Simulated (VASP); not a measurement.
# NaAg3 (Pm-3m) in VASP: single point with PBEsol

Aim: the single point of NaAg3 with PBEsol.

Everything below comes from runs of VASP 6.6.1. Logs are shortened: lines on timing, memory, paths and dates and some standing lists are left out, and cuts for length are marked.

### Step 1. The cell of the first run

It takes space group Pm-3m (No. 221, cubic). The conventional cell has a = 4.244 Å, b = 4.244 Å, c = 4.244 Å, α = 90.00°, β = 90.00°, γ = 90.00°. Within 4.0 Å of Na (site symmetry m-3m) lie 12 Ag at 3.00 Å. Within 4.0 Å of Ag (site symmetry 4/mmm) lie 4 Na at 3.00 Å and 8 Ag at 3.00 Å.

### Step 2. Single point, PBEsol

File INCAR:

```
SYSTEM = NaAg3
PREC = Accurate
ENCUT = 520
EDIFF = 1E-6
ISMEAR = 1
SIGMA = 0.1
LREAL = .FALSE.
LASPH = .TRUE.
NELM = 100
ALGO = Normal
ISIF = 2
LWAVE = .FALSE.
LCHARG = .TRUE.
GGA = PS
LELF = .TRUE.
LVHAR = .TRUE.
NBANDS = 28
```

File KPOINTS:

```
regular mesh
0
G
  5 5 5
  0 0 0
```

File POSCAR:

```
NaAg3
1.0
    4.2441900000      0.0000000000      0.0000000000
    0.0000000000      4.2441900000      0.0000000000
    0.0000000000      0.0000000000      4.2441900000
Na Ag
1 3
Direct
    0.0000000000      0.0000000000      0.0000000000
    0.0000000000      0.5000000000      0.5000000000
    0.5000000000      0.0000000000      0.5000000000
    0.5000000000      0.5000000000      0.0000000000
```

Potentials or basis: VASP PAW PBE potentials, release 64 (Na_pv, Ag).

Started as:

```
> cat potpaw_PBE.64/Na_pv/POTCAR potpaw_PBE.64/Ag/POTCAR > POTCAR
> mpirun -np 1 vasp_std > vasp.out
```

OUTCAR:

```text
SYSTEM = NaAg3
   PREC = Accurate
   ENCUT = 520
   EDIFF = 1E-6
   ISMEAR = 1
   LREAL = .FALSE.
   LASPH = .TRUE.
   NELM = 100
   ISIF = 2
   GGA = PS

 ion  position               nearest neighbor table
   1  0.000  0.000  0.000-   2 3.00   3 3.00   4 3.00   2 3.00   3 3.00   2 3.00   4 3.00   2 3.00
                             3 3.00   4 3.00   3 3.00   4 3.00
   2  0.000  0.500  0.500-   1 3.00   3 3.00   4 3.00   1 3.00   4 3.00   1 3.00   3 3.00   1 3.00
                             3 3.00   4 3.00   4 3.00   3 3.00
   3  0.500  0.000  0.500-   1 3.00   2 3.00   4 3.00   1 3.00   4 3.00   2 3.00   4 3.00   4 3.00
                             1 3.00   2 3.00   1 3.00   2 3.00
   4  0.500  0.500  0.000-   1 3.00   2 3.00   3 3.00   2 3.00   3 3.00   1 3.00   3 3.00   3 3.00
                             1 3.00   2 3.00   2 3.00   1 3.00

  LATTYP: Found a simple cubic cell.
 ALAT       =     4.2441900000

  Lattice vectors:

 A1 = (   4.2441900000,   0.0000000000,   0.0000000000)
 A2 = (   0.0000000000,   4.2441900000,   0.0000000000)
 A3 = (   0.0000000000,   0.0000000000,   4.2441900000)

Analysis of symmetry for initial positions (statically):
=====================================================================
 Subroutine PRICEL returns:
 Original cell was already a primitive cell.

 Routine SETGRP: Setting up the symmetry group for a
 simple cubic supercell.

 Subroutine GETGRP returns: Found 48 space group operations
 (whereof 48 operations were pure point group operations)
 out of a pool of 48 trial point group operations.

The static configuration has the point symmetry O_h .

Analysis of symmetry for dynamics (positions and initial velocities):
=====================================================================
 Subroutine PRICEL returns:
 Original cell was already a primitive cell.

 Routine SETGRP: Setting up the symmetry group for a
 simple cubic supercell.

 Subroutine GETGRP returns: Found 48 space group operations
 (whereof 48 operations were pure point group operations)
 out of a pool of 48 trial point group operations.

The dynamic configuration has the point symmetry O_h .

 Subroutine INISYM returns: Found 48 space group operations
 (whereof 48 operations are pure point group operations),
 and found     1 'primitive' translations

----------------------------------------------------------------------------------------

                                     Primitive cell

[... 79 lines left out ...]
   EDIFF  = 0.1E-05   stopping-criterion for ELM
   LREAL  =      F    real-space projection
   EDIFFG = 0.1E-04   stopping-criterion for IOM
   NSW    =      0    number of steps for IOM
   IBRION =     -1    ionic relax: 0-MD 1-quasi-New 2-CG
   NFREE  =      0    steps in history (QN), initial steepest desc. (CG)
   ISIF   =      2    stress and relaxation
   ISYM   =      2    0-nonsym 1-usesym 2-fastsym
   POTIM  = 0.5000    time-step for ionic-motion
   TEBEG  =    0.0;   TEEND  =   0.0 temperature during run
   PSTRESS=    0.0 pullay stress
   NELECT =      40.0000    total number of electrons
   NUPDOWN=      -1.0000    fix difference up-down
   EMIN   =  10.00;   EMAX   =-10.00  energy-range for DOS
   EFERMI =   0.00;   METHOD = LEGACY
   ISMEAR =     1;   SIGMA  =   0.10  broadening in eV -4-tet -1-fermi 0-gaus
   EFERMI_NEDOS =   21; number of points for ismear=-14 and -15
   IALGO  =     38    algorithm
   IMIX   =      4    mixing-type and parameters
     AMIX     =   0.40;   BMIX     =  1.00
     AMIX_MAG =   1.60;   BMIX_MAG =  1.00
  volume/ion in A,a.u.               =      19.11       128.98
  Fermi-wavevector in a.u.,A,eV,Ry     =   1.319168  2.492865 23.676905  1.740203
  Thomas-Fermi vector in A             =   2.449085
   LORBIT       =      0    0 simple, 1 ext, 2 COOP (PROOUT), +10 PAW based schemes
   GGA     = PS    functional components
   LHFCALC =     F    Hartree Fock is set to
   AEXX    =    0.0000 exact exchange contribution
   IVDW    =     0    specifies the selected vdW correction
   LEPSILON=     F    determine dielectric tensor
   LRPA    =     F    only Hartree local field effects (RPA)
 non-spin polarized calculation
 Methfessel and Paxton  Order N= 1 SIGMA  =   0.10
  energy-cutoff  :      520.00
  volume of cell :       76.45
 maximum number of plane-waves:      2103
 NGX is ok and might be reduce to    32
   NGX = 15   NGY = 15   NGZ = 15

 number of electron      39.9999985 magnetization

 Free energy of the ion-electron system (eV)
  ---------------------------------------------------
  ext. energy  EPLUGINS =         0.00000000
  ---------------------------------------------------
  free energy    TOTEN  =       -11.04398970 eV

  energy without entropy =      -11.04470221  energy(sigma->0) =      -11.04422720

 E-fermi :   5.5058     XC(G=0): -10.9414

 val. band max:        5.4338719012   @ k =   0.4000   0.4000   0.2000
 cond. band min:       5.6171021160   @ k =   0.2000   0.0000   0.0000
 fundamental gap:      0.1832302148
 Fermi energy:         5.5058126254

 k-point     1 :       0.0000    0.0000    0.0000
  band No.  band energies     occupation
      1     -17.7533      2.00000
      2     -17.7533      2.00000
      3     -17.7533      2.00000
      4      -0.9457      2.00000
      5      -0.0360      2.00000
      6       0.2318      2.00000
[... 299 lines left out ...]
     27      19.5289      0.00000
     28      19.5360      0.00000

------------------------ aborting loop because EDIFF is reached ----------------------------------------

  FORCE on cell =-STRESS in cart. coord.  units (eV):
  Direction    XX          YY          ZZ          XY          YZ          ZX
  --------------------------------------------------------------------------------------
  -------------------------------------------------------------------------------------
  Total       -1.8637174     -1.8637174     -1.8637174     -0.0000000      0.0000000      0.0000000
  in kB      -39.0576570    -39.0576570    -39.0576570     -0.0000000      0.0000000      0.0000000
  external PRESSURE =     -39.0576570 kB  Pullay stress =       0.0000000 kB

 VOLUME and BASIS-vectors are now :
 -----------------------------------------------------------------------------
  energy-cutoff  :      520.00
  volume of cell :       76.45
      direct lattice vectors                 reciprocal lattice vectors
     4.244190000  0.000000000  0.000000000     0.235616219  0.000000000  0.000000000
     0.000000000  4.244190000  0.000000000     0.000000000  0.235616219  0.000000000
     0.000000000  0.000000000  4.244190000     0.000000000  0.000000000  0.235616219

 POSITION                                       TOTAL-FORCE (eV/Angst)
 -----------------------------------------------------------------------------------
      0.00000      0.00000      0.00000         0.000000      0.000000      0.000000
      0.00000      2.12209      2.12209         0.000000      0.000000      0.000000
      2.12209      0.00000      2.12209         0.000000      0.000000      0.000000
      2.12209      2.12209      0.00000         0.000000      0.000000      0.000000
 -----------------------------------------------------------------------------------
    total drift:                                0.000000     -0.000000     -0.000000

  FREE ENERGIE OF THE ION-ELECTRON SYSTEM (eV)
  ---------------------------------------------------
  free  energy   TOTEN  =       -11.0439896984 eV

  energy  without entropy=      -11.0447022148  energy(sigma->0) =      -11.04422720
```

It took 15 s on 1 thread of Intel Xeon 6975P-C, shared host; peak memory 0.18 GiB.

Results:

```
Free energy            : -11.0440 eV
Pressure               : -3.9 GPa
Band gap on the k mesh : zero (band 20 reaches 7.68 eV, above the bottom of band 21 at 5.23 eV)
```

Caveat: the PAW data sets were made with another functional, which shifts forces and pressure a little.
